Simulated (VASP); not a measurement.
# ZnGa3 (Pm-3m) in VASP: a series of runs

The runs below take ZnGa3 through single point, with PBEsol.

Program: VASP 6.6.1. These are calculated values, not measurements. Logs are shortened: lines on timing, memory, paths and dates and some standing lists are left out, and cuts for length are marked.

## 1. The cell of the first run

Symmetry: Pm-3m, No. 221, cubic system. Conventional cell: a = 4.071 Å, b = 4.071 Å, c = 4.071 Å, α = 90.00°, β = 90.00°, γ = 90.00°. Within 3.8 Å of Zn (site symmetry m-3m) lie 12 Ga at 2.88 Å. Ga (site symmetry 4/mmm) has 4 Zn at 2.88 Å and 8 Ga at 2.88 Å within 3.8 Å.

## 2. Single point, PBEsol

Contents of INCAR:

```
PREC = Accurate
ENCUT = 520
EDIFF = 1E-6
ISMEAR = 1
SIGMA = 0.25
LREAL = False
LASPH = True
NELM = 60
ALGO = Normal
ISIF = 2
LWAVE = False
LCHARG = False
GGA = PS
NBANDS = 34
```

Contents of KPOINTS:

```
Automatic mesh
0
Gamma
  5 5 5
```

Contents of POSCAR:

```
ZnGa3
1.0
    4.0708620000      0.0000000000      0.0000000000
    0.0000000000      4.0708620000      0.0000000000
    0.0000000000      0.0000000000      4.0708620000
Zn Ga
1 3
Direct
    0.0000000000      0.0000000000      0.0000000000
    0.0000000000      0.5000000000      0.5000000000
    0.5000000000      0.0000000000      0.5000000000
    0.5000000000      0.5000000000      0.0000000000
```

Potentials or basis: VASP PAW PBE potentials, release 64 (Zn, Ga_d).

The run is started by

```sh
$ cat potpaw_PBE.64/Zn/POTCAR potpaw_PBE.64/Ga_d/POTCAR > POTCAR
$ mpirun -np 1 vasp_std > vasp.out
```

OUTCAR:

```text
PREC = Accurate
   ENCUT = 520
   EDIFF = 1E-6
   ISMEAR = 1
   LREAL = False
   LASPH = True
   NELM = 60
   ISIF = 2
   GGA = PS

 ion  position               nearest neighbor table
   1  0.000  0.000  0.000-   2 2.88   3 2.88   4 2.88   2 2.88   3 2.88   2 2.88   4 2.88   2 2.88
                             3 2.88   4 2.88   3 2.88   4 2.88
   2  0.000  0.500  0.500-   1 2.88   3 2.88   4 2.88   1 2.88   4 2.88   1 2.88   3 2.88   1 2.88
                             3 2.88   4 2.88   4 2.88   3 2.88
   3  0.500  0.000  0.500-   1 2.88   2 2.88   4 2.88   1 2.88   4 2.88   2 2.88   4 2.88   4 2.88
                             1 2.88   2 2.88   1 2.88   2 2.88
   4  0.500  0.500  0.000-   1 2.88   2 2.88   3 2.88   2 2.88   3 2.88   1 2.88   3 2.88   3 2.88
                             1 2.88   2 2.88   2 2.88   1 2.88

  LATTYP: Found a simple cubic cell.
 ALAT       =     4.0708620000

  Lattice vectors:

 A1 = (   4.0708620000,   0.0000000000,   0.0000000000)
 A2 = (   0.0000000000,   4.0708620000,   0.0000000000)
 A3 = (   0.0000000000,   0.0000000000,   4.0708620000)

Analysis of symmetry for initial positions (statically):
=====================================================================
 Subroutine PRICEL returns:
 Original cell was already a primitive cell.

 Routine SETGRP: Setting up the symmetry group for a
 simple cubic supercell.

 Subroutine GETGRP returns: Found 48 space group operations
 (whereof 48 operations were pure point group operations)
 out of a pool of 48 trial point group operations.

The static configuration has the point symmetry O_h .

Analysis of symmetry for dynamics (positions and initial velocities):
=====================================================================
 Subroutine PRICEL returns:
 Original cell was already a primitive cell.

 Routine SETGRP: Setting up the symmetry group for a
 simple cubic supercell.

 Subroutine GETGRP returns: Found 48 space group operations
 (whereof 48 operations were pure point group operations)
 out of a pool of 48 trial point group operations.

The dynamic configuration has the point symmetry O_h .

 Subroutine INISYM returns: Found 48 space group operations
 (whereof 48 operations are pure point group operations),
 and found     1 'primitive' translations

----------------------------------------------------------------------------------------

                                     Primitive cell

  volume of cell :      67.4620

  direct lattice vectors                    reciprocal lattice vectors
     4.070862000  0.000000000  0.000000000     0.245648219  0.000000000  0.000000000
     0.000000000  4.070862000  0.000000000     0.000000000  0.245648219  0.000000000
     0.000000000  0.000000000  4.070862000     0.000000000  0.000000000  0.245648219

  length of vectors
     4.070862000  4.070862000  4.070862000     0.245648219  0.245648219  0.245648219

  position of ions in fractional coordinates (direct lattice)
     0.000000000  0.000000000  0.000000000
     0.000000000  0.500000000  0.500000000
     0.500000000  0.000000000  0.500000000
     0.500000000  0.500000000  0.000000000

  ion indices of the primitive-cell ions
   primitive index   ion index
                 1           1
                 2           2
                 3           3
                 4           4

----------------------------------------------------------------------------------------

 KPOINTS: Automatic mesh

Automatic generation of k-mesh.
 Grid dimensions read from file:
 generate k-points for:    5    5    5

 Generating k-lattice:

  Cartesian coordinates                     Fractional coordinates (reciprocal lattice)
     0.049129644  0.000000000  0.000000000     0.200000000  0.000000000  0.000000000
     0.000000000  0.049129644  0.000000000     0.000000000  0.200000000  0.000000000
     0.000000000  0.000000000  0.049129644     0.000000000  0.000000000  0.200000000

  Length of vectors
     0.049129644  0.049129644  0.049129644

  Shift w.r.t. Gamma in fractional coordinates (k-lattice)
     0.000000000  0.000000000  0.000000000

 Subroutine IBZKPT returns following result:
 ===========================================

 Found     10 irreducible k-points:

 Following reciprocal coordinates:
            Coordinates               Weight
  0.000000  0.000000  0.000000      1.000000
  0.200000  0.000000  0.000000      6.000000
  0.400000  0.000000  0.000000      6.000000
  0.200000  0.200000  0.000000     12.000000
  0.400000  0.200000  0.000000     24.000000
  0.400000  0.400000  0.000000     12.000000
  0.200000  0.200000  0.200000      8.000000
  0.400000  0.200000  0.200000     24.000000
  0.400000  0.400000  0.200000     24.000000
  0.400000  0.400000  0.400000      8.000000
   k-points           NKPTS =     10   k-points in BZ     NKDIM =     10   number of bands    NBANDS=     34
   number of dos      NEDOS =    301   number of ions     NIONS =      4
   total plane-waves  NPLWV =  27000
   dimension x,y,z NGX =    30 NGY =   30 NGZ =   30
   dimension x,y,z NGXF=    60 NGYF=   60 NGZF=   60
   ions per type =               1   3
   NGX,Y,Z   is equivalent  to a cutoff of  12.25, 12.25, 12.25 a.u.
   NGXF,Y,Z  is equivalent  to a cutoff of  24.50, 24.50, 24.50 a.u.
 SYSTEM =  unknown system
   PREC   = accura    normal or accurate (medium, high low for compatibility)
   ISTART =      0    job   : 0-new  1-cont  2-samecut
   ICHARG =      2    charge: 1-file 2-atom 10-const
   ISPIN  =      1    spin polarized calculation?
   LNONCOLLINEAR =      F non collinear calculations
   LSORBIT =      F    spin-orbit coupling
   LASPH  =      T    aspherical Exc in radial PAW
   ENCUT  =  520.0 eV  38.22 Ry    6.18 a.u.   7.57  7.57  7.57*2*pi/ulx,y,z
   NELM   =     60;   NELMIN=  2; NELMDL= -5     # of ELM steps
   EDIFF  = 0.1E-05   stopping-criterion for ELM
   LREAL  =      F    real-space projection
   EDIFFG = 0.1E-04   stopping-criterion for IOM
   NSW    =      0    number of steps for IOM
   IBRION =     -1    ionic relax: 0-MD 1-quasi-New 2-CG
   NFREE  =      0    steps in history (QN), initial steepest desc. (CG)
   ISIF   =      2    stress and relaxation
   ISYM   =      2    0-nonsym 1-usesym 2-fastsym
   POTIM  = 0.5000    time-step for ionic-motion
   TEBEG  =    0.0;   TEEND  =   0.0 temperature during run
   PSTRESS=    0.0 pullay stress
   NELECT =      51.0000    total number of electrons
   NUPDOWN=      -1.0000    fix difference up-down
   EMIN   =  10.00;   EMAX   =-10.00  energy-range for DOS
   EFERMI =   0.00;   METHOD = LEGACY
   ISMEAR =     1;   SIGMA  =   0.25  broadening in eV -4-tet -1-fermi 0-gaus
   EFERMI_NEDOS =   21; number of points for ismear=-14 and -15
   IALGO  =     38    algorithm
   IMIX   =      4    mixing-type and parameters
     AMIX     =   0.40;   BMIX     =  1.00
     AMIX_MAG =   1.60;   BMIX_MAG =  1.00
  volume/ion in A,a.u.               =      16.87       113.81
  Fermi-wavevector in a.u.,A,eV,Ry     =   1.491346  2.818236 30.260906  2.224114
  Thomas-Fermi vector in A             =   2.604013
   LORBIT       =      0    0 simple, 1 ext, 2 COOP (PROOUT), +10 PAW based schemes
   GGA     = PS    functional components
   LHFCALC =     F    Hartree Fock is set to
   AEXX    =    0.0000 exact exchange contribution
   IVDW    =     0    specifies the selected vdW correction
   LEPSILON=     F    determine dielectric tensor
   LRPA    =     F    only Hartree local field effects (RPA)
 non-spin polarized calculation
 Methfessel and Paxton  Order N= 1 SIGMA  =   0.25
  energy-cutoff  :      520.00
  volume of cell :       67.46
 maximum number of plane-waves:      1839
 NGX is ok and might be reduce to    30
   NGX = 15   NGY = 15   NGZ = 15

 number of electron      51.0000084 magnetization

 Free energy of the ion-electron system (eV)
  ---------------------------------------------------
  ext. energy  EPLUGINS =         0.00000000
  ---------------------------------------------------
  free energy    TOTEN  =       -11.48193048 eV

  energy without entropy =      -11.46542209  energy(sigma->0) =      -11.47642769

 E-fermi :   5.2243     XC(G=0): -11.5912

 val. band max:        5.1203847425   @ k =   0.4000   0.2000   0.0000
 cond. band min:       5.2773909814   @ k =   0.4000   0.4000   0.2000
 fundamental gap:      0.1570062388
 Fermi energy:         5.2243251131

 k-point     1 :       0.0000    0.0000    0.0000
  band No.  band energies     occupation
      1      -9.6770      2.00000
      2      -9.6497      2.00000
      3      -9.6497      2.00000
      4      -9.6497      2.00000
      5      -9.5277      2.00000
      6      -9.5277      2.00000
[... 26 lines left out ...]
     33      11.7328      0.00000
     34      14.8358      0.00000

 k-point     2 :       0.2000    0.0000    0.0000
  band No.  band energies     occupation
      1      -9.6426      2.00000
      2      -9.6405      2.00000
      3      -9.6127      2.00000
      4      -9.6127      2.00000
      5      -9.5191      2.00000
      6      -9.4979      2.00000
[... 26 lines left out ...]
     33      11.7771      0.00000
     34      15.1219      0.00000

 k-point     3 :       0.4000    0.0000    0.0000
  band No.  band energies     occupation
      1      -9.6243      2.00000
      2      -9.5724      2.00000
      3      -9.5148      2.00000
      4      -9.5148      2.00000
      5      -9.4971      2.00000
      6      -9.4329      2.00000
[... 26 lines left out ...]
     33      12.9531      0.00000
     34      15.1697      0.00000
[... 186 lines left out ...]
 k-point     9 :       0.4000    0.4000    0.2000
  band No.  band energies     occupation
      1      -9.5688      2.00000
      2      -9.5302      2.00000
      3      -9.5192      2.00000
      4      -9.5165      2.00000
      5      -9.4980      2.00000
      6      -9.4518      2.00000
[... 26 lines left out ...]
     33      14.1448      0.00000
     34      14.8321      0.00000

 k-point    10 :       0.4000    0.4000    0.4000
  band No.  band energies     occupation
      1      -9.5829      2.00000
      2      -9.5667      2.00000
      3      -9.5491      2.00000
      4      -9.5491      2.00000
      5      -9.4974      2.00000
      6      -9.4974      2.00000
[... 26 lines left out ...]
     33      15.8106      0.00000
     34      15.8106      0.00000

------------------------ aborting loop because EDIFF is reached ----------------------------------------

  FORCE on cell =-STRESS in cart. coord.  units (eV):
  Direction    XX          YY          ZZ          XY          YZ          ZX
  --------------------------------------------------------------------------------------
  -------------------------------------------------------------------------------------
  Total       -0.1055374     -0.1055374     -0.1055374     -0.0000000     -0.0000000      0.0000000
  in kB       -2.5064438     -2.5064438     -2.5064438     -0.0000000     -0.0000000      0.0000000
  external PRESSURE =      -2.5064438 kB  Pullay stress =       0.0000000 kB

 VOLUME and BASIS-vectors are now :
 -----------------------------------------------------------------------------
  energy-cutoff  :      520.00
  volume of cell :       67.46
      direct lattice vectors                 reciprocal lattice vectors
     4.070862000  0.000000000  0.000000000     0.245648219  0.000000000  0.000000000
     0.000000000  4.070862000  0.000000000     0.000000000  0.245648219  0.000000000
     0.000000000  0.000000000  4.070862000     0.000000000  0.000000000  0.245648219

 POSITION                                       TOTAL-FORCE (eV/Angst)
 -----------------------------------------------------------------------------------
      0.00000      0.00000      0.00000         0.000000      0.000000      0.000000
      0.00000      2.03543      2.03543         0.000000      0.000000      0.000000
      2.03543      0.00000      2.03543         0.000000      0.000000      0.000000
      2.03543      2.03543      0.00000         0.000000      0.000000      0.000000
 -----------------------------------------------------------------------------------
    total drift:                                0.000000      0.000000     -0.000000

  FREE ENERGIE OF THE ION-ELECTRON SYSTEM (eV)
  ---------------------------------------------------
  free  energy   TOTEN  =       -11.4819304849 eV

  energy  without entropy=      -11.4654220911  energy(sigma->0) =      -11.47642769
```

Run time: 27 s. Hardware: 1 thread of Intel Xeon 8259CL, shared host; peak memory 0.17 GiB.

What came out:

* Free energy: -11.4819 eV
* Pressure: -0.3 GPa
* Band gap on the k mesh: zero (an odd number of electrons rules out a gap without spin polarisation)

Caveat: so wide a smearing shifts energies and pressures; the PAW data sets were made with another functional, which shifts forces and pressure a little.

## 3. Single point, PBEsol

Contents of INCAR:

```
SYSTEM = ZnGa3
  ALGO = Normal
  EDIFF = 1E-7
  ENCUT = 520
  GGA = PS
  ISIF = 2
  ISMEAR = 1
  LASPH = .TRUE.
  LCHARG = .TRUE.
  LELF = .TRUE.
  LREAL = .FALSE.
  LVHAR = .TRUE.
  LWAVE = .FALSE.
  NBANDS = 34
  NELM = 60
  PREC = Accurate
  SIGMA = 0.15
```

Contents of KPOINTS:

```
k-points
0
G
  5 5 5
  0 0 0
```

POSCAR is that of step 2.

Potentials or basis: VASP PAW PBE potentials, release 64 (Zn, Ga_d).

The run is started by

```sh
$ cat potpaw_PBE.64/Zn/POTCAR potpaw_PBE.64/Ga_d/POTCAR > POTCAR
$ mpirun -np 1 vasp_std > vasp.out
```

Wall time 33 s (1 thread of Intel Xeon 8259CL, shared host); peak memory 0.17 GiB.

It converged, with:

```yaml
Free_energy: -11.4772 eV
Pressure: -0.4 GPa
Band_gap_on_the_k_mesh: zero (an odd number of electrons rules out a gap without spin polarisation)
```

Levels at points of the mesh, in eV from the Fermi level:
| k point | band 21 | band 22 | band 23 | band 24 | band 25 | band 26 | band 27 | band 28 | band 29 | band 30 |
| --- | --- | --- | --- | --- | --- | --- | --- | --- | --- | --- |
| (0.00, 0.00, 0.00) | -7.03 | -2.25 | -2.25 | -2.25 | -1.50 | -1.50 | -0.12 | 5.70 | 5.70 | 5.70 |

Caveat: the PAW data sets were made with another functional, which shifts forces and pressure a little.

## 4. Single point, PBEsol

Contents of INCAR:

```
ALGO = Normal ; EDIFF = 1E-7
ENCUT = 520 ; GGA = PS
ISIF = 2 ; ISMEAR = 1
LASPH = True ; LCHARG = False
LREAL = False ; LWAVE = False
NBANDS = 34 ; NELM = 100
PREC = Accurate ; SIGMA = 0.1
```

Contents of KPOINTS:

```
k-points
0
Gamma
  5 5 5
```

POSCAR is that of step 3.

Potentials or basis: VASP PAW PBE potentials, release 64 (Zn, Ga_d).

The run is started by

```sh
$ cat potpaw_PBE.64/Zn/POTCAR potpaw_PBE.64/Ga_d/POTCAR > POTCAR
$ mpirun -np 1 vasp_std > vasp.out
```

OUTCAR:

```text
EDIFF = 1E-7
   ENCUT = 520
   GGA = PS
   ISIF = 2
   ISMEAR = 1
   LASPH = True
   LREAL = False
   NELM = 100
   PREC = Accurate

 ion  position               nearest neighbor table
   1  0.000  0.000  0.000-   2 2.88   3 2.88   4 2.88   2 2.88   3 2.88   2 2.88   4 2.88   2 2.88
                             3 2.88   4 2.88   3 2.88   4 2.88
   2  0.000  0.500  0.500-   1 2.88   3 2.88   4 2.88   1 2.88   4 2.88   1 2.88   3 2.88   1 2.88
                             3 2.88   4 2.88   4 2.88   3 2.88
   3  0.500  0.000  0.500-   1 2.88   2 2.88   4 2.88   1 2.88   4 2.88   2 2.88   4 2.88   4 2.88
                             1 2.88   2 2.88   1 2.88   2 2.88
   4  0.500  0.500  0.000-   1 2.88   2 2.88   3 2.88   2 2.88   3 2.88   1 2.88   3 2.88   3 2.88
                             1 2.88   2 2.88   2 2.88   1 2.88

  LATTYP: Found a simple cubic cell.
 ALAT       =     4.0708620000

  Lattice vectors:

 A1 = (   4.0708620000,   0.0000000000,   0.0000000000)
 A2 = (   0.0000000000,   4.0708620000,   0.0000000000)
 A3 = (   0.0000000000,   0.0000000000,   4.0708620000)

Analysis of symmetry for initial positions (statically):
[... 161 lines left out ...]
  energy without entropy =      -11.48030436  energy(sigma->0) =      -11.47847488

 E-fermi :   5.2126     XC(G=0): -11.5913

 val. band max:        5.1205715795   @ k =   0.4000   0.2000   0.0000
 cond. band min:       5.2761040961   @ k =   0.4000   0.4000   0.2000
 fundamental gap:      0.1555325166
 Fermi energy:         5.2125806383

 k-point     1 :       0.0000    0.0000    0.0000
  band No.  band energies     occupation
      1      -9.6771      2.00000
      2      -9.6485      2.00000
      3      -9.6485      2.00000
      4      -9.6485      2.00000
      5      -9.5251      2.00000
      6      -9.5251      2.00000
[... 359 lines left out ...]
     33      15.8113      0.00000
     34      15.8113      0.00000

------------------------ aborting loop because EDIFF is reached ----------------------------------------

  FORCE on cell =-STRESS in cart. coord.  units (eV):
  Direction    XX          YY          ZZ          XY          YZ          ZX
  --------------------------------------------------------------------------------------
  -------------------------------------------------------------------------------------
  Total       -0.2131923     -0.2131923     -0.2131923     -0.0000000     -0.0000000     -0.0000000
  in kB       -5.0631750     -5.0631750     -5.0631750     -0.0000000     -0.0000000     -0.0000000
  external PRESSURE =      -5.0631750 kB  Pullay stress =       0.0000000 kB

 VOLUME and BASIS-vectors are now :
 -----------------------------------------------------------------------------
  energy-cutoff  :      520.00
  volume of cell :       67.46
      direct lattice vectors                 reciprocal lattice vectors
     4.070862000  0.000000000  0.000000000     0.245648219  0.000000000  0.000000000
     0.000000000  4.070862000  0.000000000     0.000000000  0.245648219  0.000000000
     0.000000000  0.000000000  4.070862000     0.000000000  0.000000000  0.245648219

 POSITION                                       TOTAL-FORCE (eV/Angst)
 -----------------------------------------------------------------------------------
      0.00000      0.00000      0.00000         0.000000      0.000000      0.000000
      0.00000      2.03543      2.03543         0.000000      0.000000      0.000000
      2.03543      0.00000      2.03543         0.000000      0.000000      0.000000
      2.03543      2.03543      0.00000         0.000000      0.000000      0.000000
 -----------------------------------------------------------------------------------
    total drift:                                0.000000      0.000000     -0.000000

  FREE ENERGIE OF THE ION-ELECTRON SYSTEM (eV)
  ---------------------------------------------------
  free  energy   TOTEN  =       -11.4775601424 eV

  energy  without entropy=      -11.4803043629  energy(sigma->0) =      -11.47847488
```

Run time: 33 s. Hardware: 1 thread of Intel Xeon 8259CL, shared host; peak memory 0.17 GiB.

What came out:

```yaml
Free_energy: -11.4776 eV
Pressure: -0.5 GPa
Band_gap_on_the_k_mesh: zero (an odd number of electrons rules out a gap without spin polarisation)
```

Caveat: the PAW data sets were made with another functional, which shifts forces and pressure a little.

(Part 1 of 2 ends here.)

The gap in the log of VASP goes by the Fermi energy; the results here count the filled bands.